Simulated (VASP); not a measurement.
# LiMg (Pm-3m) in VASP: single point with PBEsol

Aim: the single point of LiMg with PBEsol.

Everything below comes from runs of VASP 6.6.1. Logs are shortened: lines on timing, memory, paths and dates and some standing lists are left out, and cuts for length are marked.

### Step 1. The cell of the first run

It takes space group Pm-3m (No. 221, cubic). The conventional cell has a = 3.415 Å, b = 3.415 Å, c = 3.415 Å, α = 90.00°, β = 90.00°, γ = 90.00°. Within 3.9 Å of Li (site symmetry m-3m) lie 8 Mg at 2.96 Å and 6 Li at 3.42 Å. Mg (site symmetry m-3m) has 8 Li at 2.96 Å and 6 Mg at 3.42 Å within 3.9 Å.

### Step 2. Single point, PBEsol

Input file INCAR:

```
SYSTEM = LiMg
PREC = Accurate ; ENCUT = 520
EDIFF = 1E-6 ; ISMEAR = 0
SIGMA = 0.1 ; LREAL = .FALSE.
LASPH = .TRUE. ; NELM = 60
ALGO = Normal ; ISIF = 2
LWAVE = .FALSE. ; LCHARG = .TRUE.
GGA = PS ; LELF = .TRUE.
LVHAR = .TRUE. ; NBANDS = 10
```

Input file KPOINTS:

```
regular mesh
0
G
  12 12 12
  0 0 0
```

Input file POSCAR:

```
LiMg
1.0
    3.4153260000      0.0000000000      0.0000000000
    0.0000000000      3.4153260000      0.0000000000
    0.0000000000      0.0000000000      3.4153260000
Li Mg
1 1
Direct
    0.0000000000      0.0000000000      0.0000000000
    0.5000000000      0.5000000000      0.5000000000
```

Potentials or basis: VASP PAW PBE potentials, release 64 (Li_sv, Mg).

On the command line:

```console
$ cat potpaw_PBE.64/Li_sv/POTCAR potpaw_PBE.64/Mg/POTCAR > POTCAR
$ mpirun -np 1 vasp_std > vasp.out
```

OUTCAR:

```text
SYSTEM = LiMg
   PREC = Accurate
   ENCUT = 520
   EDIFF = 1E-6
   ISMEAR = 0
   LREAL = .FALSE.
   LASPH = .TRUE.
   NELM = 60
   ISIF = 2
   GGA = PS

 ion  position               nearest neighbor table
   1  0.000  0.000  0.000-   2 2.96   2 2.96   2 2.96   2 2.96   2 2.96   2 2.96   2 2.96   2 2.96

   2  0.500  0.500  0.500-   1 2.96   1 2.96   1 2.96   1 2.96   1 2.96   1 2.96   1 2.96   1 2.96

  LATTYP: Found a simple cubic cell.
 ALAT       =     3.4153260000

  Lattice vectors:

 A1 = (   3.4153260000,   0.0000000000,   0.0000000000)
 A2 = (   0.0000000000,   3.4153260000,   0.0000000000)
 A3 = (   0.0000000000,   0.0000000000,   3.4153260000)

Analysis of symmetry for initial positions (statically):
=====================================================================
 Subroutine PRICEL returns:
 Original cell was already a primitive cell.

 Routine SETGRP: Setting up the symmetry group for a
 simple cubic supercell.

 Subroutine GETGRP returns: Found 48 space group operations
 (whereof 48 operations were pure point group operations)
 out of a pool of 48 trial point group operations.

The static configuration has the point symmetry O_h .

Analysis of symmetry for dynamics (positions and initial velocities):
=====================================================================
 Subroutine PRICEL returns:
 Original cell was already a primitive cell.

 Routine SETGRP: Setting up the symmetry group for a
 simple cubic supercell.

 Subroutine GETGRP returns: Found 48 space group operations
 (whereof 48 operations were pure point group operations)
 out of a pool of 48 trial point group operations.

The dynamic configuration has the point symmetry O_h .

 Subroutine INISYM returns: Found 48 space group operations
 (whereof 48 operations are pure point group operations),
 and found     1 'primitive' translations

----------------------------------------------------------------------------------------

                                     Primitive cell

  volume of cell :      39.8379

  direct lattice vectors                    reciprocal lattice vectors
     3.415326000  0.000000000  0.000000000     0.292797818  0.000000000  0.000000000
     0.000000000  3.415326000  0.000000000     0.000000000  0.292797818  0.000000000
     0.000000000  0.000000000  3.415326000     0.000000000  0.000000000  0.292797818

  length of vectors
     3.415326000  3.415326000  3.415326000     0.292797818  0.292797818  0.292797818
[... 87 lines left out ...]
   ISIF   =      2    stress and relaxation
   ISYM   =      2    0-nonsym 1-usesym 2-fastsym
   POTIM  = 0.5000    time-step for ionic-motion
   TEBEG  =    0.0;   TEEND  =   0.0 temperature during run
   PSTRESS=    0.0 pullay stress
   NELECT =       5.0000    total number of electrons
   NUPDOWN=      -1.0000    fix difference up-down
   EMIN   =  10.00;   EMAX   =-10.00  energy-range for DOS
   EFERMI =   0.00;   METHOD = LEGACY
   ISMEAR =     0;   SIGMA  =   0.10  broadening in eV -4-tet -1-fermi 0-gaus
   EFERMI_NEDOS =   21; number of points for ismear=-14 and -15
   IALGO  =     38    algorithm
   IMIX   =      4    mixing-type and parameters
     AMIX     =   0.40;   BMIX     =  1.00
     AMIX_MAG =   1.60;   BMIX_MAG =  1.00
  volume/ion in A,a.u.               =      19.92       134.42
  Fermi-wavevector in a.u.,A,eV,Ry     =   0.819658  1.548929  9.140927  0.671839
  Thomas-Fermi vector in A             =   1.930502
   LORBIT       =      0    0 simple, 1 ext, 2 COOP (PROOUT), +10 PAW based schemes
   GGA     = PS    functional components
   LHFCALC =     F    Hartree Fock is set to
   AEXX    =    0.0000 exact exchange contribution
   IVDW    =     0    specifies the selected vdW correction
   LEPSILON=     F    determine dielectric tensor
   LRPA    =     F    only Hartree local field effects (RPA)
 non-spin polarized calculation
 Gauss-broadening in eV      SIGMA  =   0.10
  energy-cutoff  :      520.00
  volume of cell :       39.84
 maximum number of plane-waves:      1108
 NGX is ok and might be reduce to    28
   NGX = 13   NGY = 13   NGZ = 13

 number of electron       4.9999996 magnetization

 Free energy of the ion-electron system (eV)
  ---------------------------------------------------
  ext. energy  EPLUGINS =         0.00000000
  ---------------------------------------------------
  free energy    TOTEN  =        -3.81055373 eV

  energy without entropy =       -3.80703223  energy(sigma->0) =       -3.80879298

 E-fermi :   1.8359     XC(G=0):  -8.1036

 val. band max:        1.8081042400   @ k =   0.5000   0.3333   0.3333
 cond. band min:       1.9216129020   @ k =   0.3333   0.3333   0.0000
 fundamental gap:      0.1135086620
 Fermi energy:         1.8359065145

 k-point     1 :       0.0000    0.0000    0.0000
  band No.  band energies     occupation
      1     -43.6248      2.00000
      2      -3.7587      2.00000
      3       6.9387      0.00000
      4       6.9387      0.00000
      5       6.9387      0.00000
      6       7.7379      0.00000
      7       7.7379      0.00000
      8      13.5379      0.00000
      9      17.8539      0.00000
     10      17.8580      0.00000
[... 287 lines left out ...]
 k-point    24 :       0.4167    0.3333    0.0000
  band No.  band energies     occupation
      1     -43.6216      2.00000
      2      -0.6166      2.00000
      3       1.2895      2.00000
      4       3.7973      0.00000
      5       5.7040      0.00000
      6      10.1631      0.00000
      7      12.3719      0.00000
      8      12.4106      0.00000
      9      13.8965      0.00000
     10      14.3502      0.00000

 [... further k-points ...]

------------------------ aborting loop because EDIFF is reached ----------------------------------------

  FORCE on cell =-STRESS in cart. coord.  units (eV):
  Direction    XX          YY          ZZ          XY          YZ          ZX
  --------------------------------------------------------------------------------------
  -------------------------------------------------------------------------------------
  Total       -0.0251024     -0.0251024     -0.0251024     -0.0000000     -0.0000000      0.0000000
  in kB       -1.0095518     -1.0095518     -1.0095518     -0.0000000     -0.0000000      0.0000000
  external PRESSURE =      -1.0095518 kB  Pullay stress =       0.0000000 kB

 VOLUME and BASIS-vectors are now :
 -----------------------------------------------------------------------------
  energy-cutoff  :      520.00
  volume of cell :       39.84
      direct lattice vectors                 reciprocal lattice vectors
     3.415326000  0.000000000  0.000000000     0.292797818  0.000000000  0.000000000
     0.000000000  3.415326000  0.000000000     0.000000000  0.292797818  0.000000000
     0.000000000  0.000000000  3.415326000     0.000000000  0.000000000  0.292797818

 POSITION                                       TOTAL-FORCE (eV/Angst)
 -----------------------------------------------------------------------------------
      0.00000      0.00000      0.00000         0.000000      0.000000      0.000000
      1.70766      1.70766      1.70766         0.000000      0.000000      0.000000
 -----------------------------------------------------------------------------------
    total drift:                               -0.000000     -0.000000     -0.000000

  FREE ENERGIE OF THE ION-ELECTRON SYSTEM (eV)
  ---------------------------------------------------
  free  energy   TOTEN  =        -3.8105537256 eV

  energy  without entropy=       -3.8070322304  energy(sigma->0) =       -3.80879298
```

stdout:

```text
POSCAR found type information on POSCAR LiMg
 POSCAR found :  2 types and       2 ions
 scaLAPACK will be used
 -----------------------------------------------------------------------------
|                                                                             |
|                                                                             |
|     You enforced a specific xc type in the INCAR file but a different       |
|     I HOPE YOU KNOW WHAT YOU ARE DOING!                                     |
|                                                                             |
 -----------------------------------------------------------------------------

 LDA part: xc-table for (Slater+PW92), standard interpolation
 POSCAR, INCAR and KPOINTS ok, starting setup
 FFT: planning ... GRIDC
 FFT: planning ... GRID_SOFT
 FFT: planning ... GRID
 WAVECAR not read
 entering main loop
```

It took 30 s on 1 thread of Intel Xeon 8259CL, shared host; peak memory 0.18 GiB.

What came out:

- Free energy: -3.8106 eV
- Band gap on the k mesh: zero (an odd number of electrons rules out a gap without spin polarisation)

Caveat: the cutoff is under 1.25 times the usual one of these potentials, so pressure, stress and relaxed cells hold a basis-set (Pulay) error; the PAW data sets were made with another functional, which shifts forces and pressure a little.
